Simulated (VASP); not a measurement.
A run of VASP 6.6.1:

The input INCAR:

```
PREC = Accurate
ENCUT = 520
EDIFF = 1E-6
ISMEAR = -1
SIGMA = 0.05
LREAL = False
LASPH = True
NELM = 120
ALGO = Normal
ISIF = 2
LWAVE = False
LCHARG = False
ISPIN = 2
MAGMOM = 6.5 6.5 0 0 0 0
LORBIT = 11
LMAXMIX = 6
GGA = PE
NBANDS = 42
```

File KPOINTS:

```
Automatic mesh
0
Gamma
  7 7 4
```

Contents of POSCAR:

```
SmClO
1.0
    3.9820000000      0.0000000000      0.0000000000
    0.0000000000      3.9820000000      0.0000000000
    0.0000000000      0.0000000000      6.7210000000
Sm Cl O
2 2 2
Direct
    0.5000000000      0.0000000000      0.8300000000
    0.0000000000      0.5000000000      0.1700000000
    0.5000000000      0.0000000000      0.3700000000
    0.0000000000      0.5000000000      0.6300000000
    0.5000000000      0.5000000000      0.0000000000
    0.0000000000      0.0000000000      0.0000000000
```

Potentials or basis: VASP PAW PBE potentials, release 64 (Sm, Cl, O).

Command:

```sh
$ cat potpaw_PBE.64/Sm/POTCAR potpaw_PBE.64/Cl/POTCAR potpaw_PBE.64/O/POTCAR > POTCAR
$ mpirun -np 1 vasp_std > vasp.out
```

Hardware: 1 thread of Intel(R) Xeon(R) Platinum 8175M CPU @ 2.50GHz (Skylake/Cascade Lake), on a shared host.

Question: How long does it take, and how much memory?

Answer: Run time: 28 min on 1 thread of Intel(R) Xeon(R) Platinum 8175M CPU @ 2.50GHz (Skylake/Cascade Lake), with other jobs on the host, peak memory 0.39 GiB. Counts: scf iterations 40, k points 30.
